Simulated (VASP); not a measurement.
A run of VASP 6.6.1:

The input INCAR:

```
SYSTEM = SrSi3Au
PREC = Accurate ; ENCUT = 520
EDIFF = 1E-7 ; ISMEAR = -1
SIGMA = 0.05 ; LREAL = .FALSE.
LASPH = .TRUE. ; NELM = 100
ALGO = Normal ; ISIF = 2
LWAVE = .FALSE. ; LCHARG = .FALSE.
GGA = PE ; NBANDS = 24
```

Contents of KPOINTS:

```
Automatic mesh
0
G
  9 9 9
  0 0 0
```

The input POSCAR:

```
SrSi3Au
1.0
   -2.2138102000      2.2138102000      4.9548504900
    2.2138102000     -2.2138102000      4.9548504900
    2.2138102000      2.2138102000     -4.9548504900
Au Sr Si
1 1 3
Direct
    0.6332358400      0.6332358400      0.0000000000
    0.9990718900      0.9990718900      0.0000000000
    0.7558273400      0.2558273400      0.5000000000
    0.2558273400      0.7558273400      0.5000000000
    0.3785386000      0.3785386000      0.0000000000
```

Potentials or basis: VASP PAW PBE potentials, release 64 (Au, Sr_sv, Si).

Launch:

```console
$ cat potpaw_PBE.64/Au/POTCAR potpaw_PBE.64/Sr_sv/POTCAR potpaw_PBE.64/Si/POTCAR > POTCAR
$ mpirun -np 1 vasp_std > vasp.out
```

Hardware: 1 thread of AMD EPYC 9R45 (Zen 5), with other jobs on the host.

Estimate the wall time of this run.

It took 3.9 min on 1 thread of AMD EPYC 9R45 (Zen 5) (shared host), peak memory 0.41 GiB. Counts: scf iterations 14, k points 75.
